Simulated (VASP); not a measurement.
# LiGa (R-3m) in VASP: further runs, part 2 of 2

VASP 6.6.1. Earlier steps stand in the parts before.

### Step 4. Single point, PBEsol (equal xy, yz and zx shear strains of +1 %)

File INCAR:

```
SYSTEM = LiGa
PREC     = Accurate       ! precision mode
ENCUT    = 520            ! plane-wave cutoff, eV
EDIFF    = 1E-6           ! SCF threshold, eV
ISMEAR   = -1             ! smearing method
SIGMA    = 0.05           ! smearing width, eV
LREAL    = .FALSE.        ! projectors in reciprocal space
LASPH    = .TRUE.         ! aspherical terms in the spheres
NELM     = 60             ! most SCF steps
ALGO     = Normal         ! electronic algorithm
ISIF     = 2              ! what is computed and relaxed
LWAVE    = .FALSE.        ! write WAVECAR
LCHARG   = .FALSE.        ! write CHGCAR
GGA      = PS             ! functional
NBANDS   = 24             ! bands
```

File KPOINTS:

```
regular mesh
0
G
  12 12 12
  0 0 0
```

File POSCAR:

```
LiGa
1.0
    0.0308450000      3.0999225000      3.0999225000
    3.0999225000      0.0308450000      3.0999225000
    3.0999225000      3.0999225000      0.0308450000
Li Ga
2 2
Direct
    0.0000000000      0.0000000000      0.0000000000
    0.2500000000      0.2500000000      0.2500000000
    0.5000000000      0.5000000000      0.5000000000
    0.7500000000      0.7500000000      0.7500000000
```

Potentials or basis: VASP PAW PBE potentials, release 64 (Li_sv, Ga_d).

Run with:

```console
$ cat potpaw_PBE.64/Li_sv/POTCAR potpaw_PBE.64/Ga_d/POTCAR > POTCAR
$ mpirun -np 1 vasp_std > vasp.out
```

OUTCAR:

```text
SYSTEM = LiGa
   PREC = Accurate
   ENCUT = 520
   EDIFF = 1E-6
   ISMEAR = -1
   LREAL = .FALSE.
   LASPH = .TRUE.
   NELM = 60
   ISIF = 2
   GGA = PS

 ion  position               nearest neighbor table
   1  0.000  0.000  0.000-   4 2.66   4 2.66   4 2.66   4 2.70
   2  0.250  0.250  0.250-   3 2.66   3 2.66   3 2.66   3 2.70
   3  0.500  0.500  0.500-   2 2.66   2 2.66   4 2.66   4 2.66   2 2.66   4 2.66   4 2.70   2 2.70

   4  0.750  0.750  0.750-   3 2.66   3 2.66   1 2.66   1 2.66   3 2.66   1 2.66   3 2.70   1 2.70

  LATTYP: Found a trigonal (rhomboedric) cell.
 ALAT       =     4.3840609515
 COS(alpha) =     0.5099250056

  Lattice vectors:

 A1 = (   0.0308450000,   3.0999225000,   3.0999225000)
 A2 = (   3.0999225000,   0.0308450000,   3.0999225000)
 A3 = (   3.0999225000,   3.0999225000,   0.0308450000)

Analysis of symmetry for initial positions (statically):
=====================================================================
 Subroutine PRICEL returns:
 Original cell was already a primitive cell.

 Routine SETGRP: Setting up the symmetry group for a
[... 173 lines left out ...]

 E-fermi :   5.4525     XC(G=0): -10.2481

 val. band max:        5.4235503016   @ k =   0.4167   0.4167  -0.0000
 cond. band min:       5.4622061252   @ k =   0.0833   0.0000  -0.0000
 fundamental gap:      0.0386558236
 Fermi energy:         5.4524855805

 k-point     1 :       0.0000    0.0000    0.0000
  band No.  band energies     occupation
      1     -41.2347      2.00000
      2     -41.1783      2.00000
      3     -10.1361      2.00000
      4     -10.1361      2.00000
      5     -10.1205      2.00000
      6     -10.1073      2.00000
[... 637 lines left out ...]
     23      12.8568      0.00000
     24      15.5216      0.00000

 [... further k-points ...]

------------------------ aborting loop because EDIFF is reached ----------------------------------------

  FORCE on cell =-STRESS in cart. coord.  units (eV):
  Direction    XX          YY          ZZ          XY          YZ          ZX
  --------------------------------------------------------------------------------------
  -------------------------------------------------------------------------------------
  Total       -0.1059857     -0.1059857     -0.1059857     -0.1609473     -0.1609473     -0.1609473
  in kB       -2.8933837     -2.8933837     -2.8933837     -4.3938206     -4.3938206     -4.3938206
  external PRESSURE =      -2.8933837 kB  Pullay stress =       0.0000000 kB

 VOLUME and BASIS-vectors are now :
 -----------------------------------------------------------------------------
  energy-cutoff  :      520.00
  volume of cell :       58.69
      direct lattice vectors                 reciprocal lattice vectors
     0.030845000  3.099922500  3.099922500    -0.163721916  0.162108892  0.162108892
     3.099922500  0.030845000  3.099922500     0.162108892 -0.163721916  0.162108892
     3.099922500  3.099922500  0.030845000     0.162108892  0.162108892 -0.163721916

 POSITION                                       TOTAL-FORCE (eV/Angst)
 -----------------------------------------------------------------------------------
      0.00000      0.00000      0.00000         0.000633      0.000633      0.000633
      1.55767      1.55767      1.55767        -0.000633     -0.000633     -0.000633
      3.11534      3.11534      3.11535        -0.007898     -0.007898     -0.007898
      4.67302      4.67302      4.67302         0.007898      0.007898      0.007898
 -----------------------------------------------------------------------------------
    total drift:                                0.000000      0.000000      0.000000

  FREE ENERGIE OF THE ION-ELECTRON SYSTEM (eV)
  ---------------------------------------------------
  free  energy   TOTEN  =       -12.0070065303 eV

  energy  without entropy=      -12.0017123962  energy(sigma->0) =      -12.00435946
```

Run time: 7 min. Hardware: 1 thread of Intel Xeon 8259CL, shared host; peak memory 0.36 GiB.

Results:

| Item | Value |
| --- | --- |
| Free energy | -12.0070 eV |
| Largest force | 0.014 eV/Å |
| Band gap on the k mesh | zero (bands 16 and 17 overlap by 0.61 eV) |

Forces in eV/Å, atoms in the order of the input:
```
Li   0.001  0.001  0.001
Li  -0.001 -0.001 -0.001
Ga  -0.008 -0.008 -0.008
Ga   0.008  0.008  0.008
```

Caveat: the cell differs from its parent crystal (equal xy, yz and zx shear strains of +1 %); the cutoff is under 1.25 times the usual one of these potentials, so pressure, stress and relaxed cells hold a basis-set (Pulay) error; the PAW data sets were made with another functional, which shifts forces and pressure a little.

### Step 5. Single point, PBEsol (equal xy, yz and zx shear strains of +2 %)

File INCAR:

```
  PREC = Accurate
  ENCUT = 520
  EDIFF = 1E-6
  ISMEAR = -1
  SIGMA = 0.05
  LREAL = F
  LASPH = T
  NELM = 100
  ALGO = Normal
  ISIF = 2
  LWAVE = F
  LCHARG = F
  GGA = PS
  NBANDS = 24
```

File KPOINTS:

```
regular mesh
0
Gamma
  12 12 12
```

File POSCAR:

```
LiGa
1.0
    0.0616900000      3.1153450000      3.1153450000
    3.1153450000      0.0616900000      3.1153450000
    3.1153450000      3.1153450000      0.0616900000
Li Ga
2 2
Direct
    0.0000000000      0.0000000000      0.0000000000
    0.2500000000      0.2500000000      0.2500000000
    0.5000000000      0.5000000000      0.5000000000
    0.7500000000      0.7500000000      0.7500000000
```

Potentials or basis: VASP PAW PBE potentials, release 64 (Li_sv, Ga_d).

Run with:

```console
$ cat potpaw_PBE.64/Li_sv/POTCAR potpaw_PBE.64/Ga_d/POTCAR > POTCAR
$ mpirun -np 1 vasp_std > vasp.out
```

OUTCAR:

```text
PREC = Accurate
   ENCUT = 520
   EDIFF = 1E-6
   ISMEAR = -1
   LREAL = F
   LASPH = T
   NELM = 100
   ISIF = 2
   GGA = PS

 ion  position               nearest neighbor table
   1  0.000  0.000  0.000-   4 2.65   4 2.65   4 2.65   4 2.72
   2  0.250  0.250  0.250-   3 2.65   3 2.65   3 2.65   3 2.72
   3  0.500  0.500  0.500-   2 2.65   2 2.65   2 2.65   4 2.65   4 2.65   4 2.65   4 2.72   2 2.72

   4  0.750  0.750  0.750-   3 2.65   3 2.65   3 2.65   1 2.65   1 2.65   1 2.65   3 2.72   1 2.72

  LATTYP: Found a trigonal (rhomboedric) cell.
 ALAT       =     4.4061950245
 COS(alpha) =     0.5197000882

  Lattice vectors:

 A1 = (   0.0616900000,   3.1153450000,   3.1153450000)
 A2 = (   3.1153450000,   0.0616900000,   3.1153450000)
 A3 = (   3.1153450000,   3.1153450000,   0.0616900000)

Analysis of symmetry for initial positions (statically):
=====================================================================
 Subroutine PRICEL returns:
 Original cell was already a primitive cell.

 Routine SETGRP: Setting up the symmetry group for a
 trigonal (rhombohedral) supercell.

 Subroutine GETGRP returns: Found 12 space group operations
 (whereof  6 operations were pure point group operations)
 out of a pool of 12 trial point group operations.

The static configuration has the point symmetry C_3v.
 The point group associated with its full space group is D_3d.

Analysis of symmetry for dynamics (positions and initial velocities):
=====================================================================
 Subroutine PRICEL returns:
 Original cell was already a primitive cell.

 Routine SETGRP: Setting up the symmetry group for a
 trigonal (rhombohedral) supercell.

 Subroutine GETGRP returns: Found 12 space group operations
 (whereof  6 operations were pure point group operations)
 out of a pool of 12 trial point group operations.

The dynamic configuration has the point symmetry C_3v.
 The point group associated with its full space group is D_3d.

 Subroutine INISYM returns: Found 12 space group operations
 (whereof  6 operations are pure point group operations),
 and found     1 'primitive' translations

----------------------------------------------------------------------------------------

                                     Primitive cell

  volume of cell :      58.6752

  direct lattice vectors                    reciprocal lattice vectors
     0.061690000  3.115345000  3.115345000    -0.165343485  0.162132932  0.162132932
     3.115345000  0.061690000  3.115345000     0.162132932 -0.165343485  0.162132932
     3.115345000  3.115345000  0.061690000     0.162132932  0.162132932 -0.165343485

  length of vectors
     4.406195025  4.406195025  4.406195025     0.282688245  0.282688245  0.282688245

  position of ions in fractional coordinates (direct lattice)
     0.000000000  0.000000000  0.000000000
     0.250000000  0.250000000  0.250000000
     0.500000000  0.500000000  0.500000000
     0.750000000  0.750000000  0.750000000

  ion indices of the primitive-cell ions
   primitive index   ion index
                 1           1
                 2           2
                 3           3
                 4           4

[... 21 lines left out ...]
 Subroutine IBZKPT returns following result:
 ===========================================

 Found    189 irreducible k-points:

 Following reciprocal coordinates:
            Coordinates               Weight
  0.000000  0.000000  0.000000      1.000000
  0.083333 -0.000000 -0.000000      6.000000
  0.166667 -0.000000 -0.000000      6.000000
  0.250000  0.000000  0.000000      6.000000
  0.333333  0.000000 -0.000000      6.000000
  0.416667  0.000000  0.000000      6.000000
[... 16 lines left out ...]
  0.500000  0.166667  0.000000     12.000000
 -0.416667  0.166667 -0.000000     12.000000
 [... further k-points ...]
   k-points           NKPTS =    189   k-points in BZ     NKDIM =    189   number of bands    NBANDS=     24
   number of dos      NEDOS =    301   number of ions     NIONS =      4
   total plane-waves  NPLWV =  46656
   dimension x,y,z NGX =    36 NGY =   36 NGZ =   36
   dimension x,y,z NGXF=    72 NGYF=   72 NGZF=   72
   ions per type =               2   2
   NGX,Y,Z   is equivalent  to a cutoff of  13.58, 13.58, 13.58 a.u.
   NGXF,Y,Z  is equivalent  to a cutoff of  27.17, 27.17, 27.17 a.u.
 SYSTEM =  unknown system
   PREC   = accura    normal or accurate (medium, high low for compatibility)
   ISTART =      0    job   : 0-new  1-cont  2-samecut
   ICHARG =      2    charge: 1-file 2-atom 10-const
   ISPIN  =      1    spin polarized calculation?
   LNONCOLLINEAR =      F non collinear calculations
   LSORBIT =      F    spin-orbit coupling
   LASPH  =      T    aspherical Exc in radial PAW
   ENCUT  =  520.0 eV  38.22 Ry    6.18 a.u.   8.19  8.19  8.19*2*pi/ulx,y,z
   NELM   =    100;   NELMIN=  2; NELMDL= -5     # of ELM steps
   EDIFF  = 0.1E-05   stopping-criterion for ELM
   LREAL  =      F    real-space projection
   EDIFFG = 0.1E-04   stopping-criterion for IOM
   NSW    =      0    number of steps for IOM
   IBRION =     -1    ionic relax: 0-MD 1-quasi-New 2-CG
   NFREE  =      0    steps in history (QN), initial steepest desc. (CG)
   ISIF   =      2    stress and relaxation
   ISYM   =      2    0-nonsym 1-usesym 2-fastsym
   POTIM  = 0.5000    time-step for ionic-motion
   TEBEG  =    0.0;   TEEND  =   0.0 temperature during run
   PSTRESS=    0.0 pullay stress
   NELECT =      32.0000    total number of electrons
   NUPDOWN=      -1.0000    fix difference up-down
   EMIN   =  10.00;   EMAX   =-10.00  energy-range for DOS
   EFERMI =   0.00;   METHOD = LEGACY
   ISMEAR =    -1;   SIGMA  =   0.05  broadening in eV -4-tet -1-fermi 0-gaus
   EFERMI_NEDOS =   21; number of points for ismear=-14 and -15
   IALGO  =     38    algorithm
   IMIX   =      4    mixing-type and parameters
     AMIX     =   0.40;   BMIX     =  1.00
     AMIX_MAG =   1.60;   BMIX_MAG =  1.00
  volume/ion in A,a.u.               =      14.67        98.99
  Fermi-wavevector in a.u.,A,eV,Ry     =   1.337539  2.527583 24.340975  1.789011
  Thomas-Fermi vector in A             =   2.466080
   LORBIT       =      0    0 simple, 1 ext, 2 COOP (PROOUT), +10 PAW based schemes
   GGA     = PS    functional components
   LHFCALC =     F    Hartree Fock is set to
   AEXX    =    0.0000 exact exchange contribution
   IVDW    =     0    specifies the selected vdW correction
   LEPSILON=     F    determine dielectric tensor
   LRPA    =     F    only Hartree local field effects (RPA)
 non-spin polarized calculation
  energy-cutoff  :      520.00
  volume of cell :       58.68
 maximum number of plane-waves:      1598
 NGX is ok and might be reduce to    36
   NGX = 17   NGY = 17   NGZ = 17

 number of electron      32.0000009 magnetization

 Free energy of the ion-electron system (eV)
  ---------------------------------------------------
  ext. energy  EPLUGINS =         0.00000000
  ---------------------------------------------------
  free energy    TOTEN  =       -11.99939017 eV

  energy without entropy =      -11.99490125  energy(sigma->0) =      -11.99714571

 E-fermi :   5.4118     XC(G=0): -10.2489

 val. band max:        5.3774420058   @ k =   0.4167   0.4167  -0.0000
 cond. band min:       5.4319003798   @ k =  -0.4167   0.3333   0.0000
 fundamental gap:      0.0544583741
 Fermi energy:         5.4117535160

 k-point     1 :       0.0000    0.0000    0.0000
  band No.  band energies     occupation
      1     -41.2296      2.00000
      2     -41.1729      2.00000
      3     -10.1418      2.00000
      4     -10.1418      2.00000
      5     -10.1113      2.00000
      6     -10.1079      2.00000
[... 637 lines left out ...]
     23      12.8875      0.00000
     24      15.2873      0.00000

 [... further k-points ...]

------------------------ aborting loop because EDIFF is reached ----------------------------------------

  FORCE on cell =-STRESS in cart. coord.  units (eV):
  Direction    XX          YY          ZZ          XY          YZ          ZX
  --------------------------------------------------------------------------------------
  -------------------------------------------------------------------------------------
  Total       -0.0793109     -0.0793109     -0.0793109     -0.3587740     -0.3587740     -0.3587740
  in kB       -2.1656508     -2.1656508     -2.1656508     -9.7966297     -9.7966297     -9.7966297
  external PRESSURE =      -2.1656508 kB  Pullay stress =       0.0000000 kB

 VOLUME and BASIS-vectors are now :
 -----------------------------------------------------------------------------
  energy-cutoff  :      520.00
  volume of cell :       58.68
      direct lattice vectors                 reciprocal lattice vectors
     0.061690000  3.115345000  3.115345000    -0.165343485  0.162132932  0.162132932
     3.115345000  0.061690000  3.115345000     0.162132932 -0.165343485  0.162132932
     3.115345000  3.115345000  0.061690000     0.162132932  0.162132932 -0.165343485

 POSITION                                       TOTAL-FORCE (eV/Angst)
 -----------------------------------------------------------------------------------
      0.00000      0.00000      0.00000         0.001930      0.001930      0.001930
      1.57309      1.57309      1.57309        -0.001930     -0.001930     -0.001930
      3.14619      3.14619      3.14619        -0.029995     -0.029995     -0.029995
      4.71929      4.71929      4.71929         0.029995      0.029995      0.029995
 -----------------------------------------------------------------------------------
    total drift:                                0.000000      0.000000      0.000000

  FREE ENERGIE OF THE ION-ELECTRON SYSTEM (eV)
  ---------------------------------------------------
  free  energy   TOTEN  =       -11.9993901701 eV

  energy  without entropy=      -11.9949012461  energy(sigma->0) =      -11.99714571
```

stdout:

```text
POSCAR found type information on POSCAR LiGa
 POSCAR found :  2 types and       4 ions
 scaLAPACK will be used
 -----------------------------------------------------------------------------
|                                                                             |
|                                                                             |
|     You enforced a specific xc type in the INCAR file but a different       |
|     I HOPE YOU KNOW WHAT YOU ARE DOING!                                     |
|                                                                             |
 -----------------------------------------------------------------------------

 LDA part: xc-table for (Slater+PW92), standard interpolation
 POSCAR, INCAR and KPOINTS ok, starting setup
 FFT: planning ... GRIDC
 FFT: planning ... GRID_SOFT
 FFT: planning ... GRID
 WAVECAR not read
 entering main loop
```

Wall time 5.1 min (1 thread of Intel Xeon 8259CL, shared host); peak memory 0.36 GiB.

Results:

- Free energy: -11.9994 eV
- Largest force: 0.052 eV/Å
- Band gap on the k mesh: zero (bands 16 and 17 overlap by 0.71 eV)

Forces on the atoms (eV/Å):
```
Li   0.002  0.002  0.002
Li  -0.002 -0.002 -0.002
Ga  -0.030 -0.030 -0.030
Ga   0.030  0.030  0.030
```

Levels at points of the mesh, in eV from the Fermi level:
```tsv
k point	band 12	band 13	band 14	band 15	band 16	band 17	band 18	band 19	band 20	band 21
(0.00, 0.00, 0.00)	-15.25	-10.52	0.36	0.42	0.57	0.57	1.06	1.15	1.15	4.21
(0.50, 0.00, 0.00)	-15.23	-8.79	-6.34	-1.08	-1.05	-0.13	0.87	0.92	4.98	7.49
(0.50, 0.50, 0.00)	-15.22	-7.32	-7.22	-3.40	-3.20	-0.10	0.17	7.46	7.59	7.85
(0.50, 0.50, 0.50)	-15.24	-8.96	-6.34	-0.88	-0.88	0.23	1.06	1.06	5.18	7.61
```

Caveat: the cell differs from its parent crystal (equal xy, yz and zx shear strains of +2 %); the cutoff is under 1.25 times the usual one of these potentials, so pressure, stress and relaxed cells hold a basis-set (Pulay) error; the PAW data sets were made with another functional, which shifts forces and pressure a little.

### Step 6. The runs side by side

| cell | gap on the mesh (eV) | largest force (eV/Å) |
| --- | --- | --- |
| a = 4.319 Å, angles 61.3°, 4 atoms | none | 0.03 |
| a = 4.340 Å, angles 60.7°, 4 atoms | none | 0.01 |
| a = 4.384 Å, angles 59.3°, 4 atoms | none | 0.01 |
| a = 4.406 Å, angles 58.7°, 4 atoms | none | 0.05 |

Alike in all rows: task single point; level PBEsol; potentials or basis VASP PAW PBE potentials, release 64 (Li_sv, Ga_d); no spin polarisation; k mesh 12 × 12 × 12; cutoff (eV) 520; smearing fermi-dirac 0.05 eV.

Caveats: the cutoff is under 1.25 times the usual one of these potentials, so pressure, stress and relaxed cells hold a basis-set (Pulay) error; the PAW data sets were made with another functional, which shifts forces and pressure a little.

Absolute energies hang on the potentials; compare differences alone.

The gap in the log of VASP goes by the Fermi energy; the results here count the filled bands.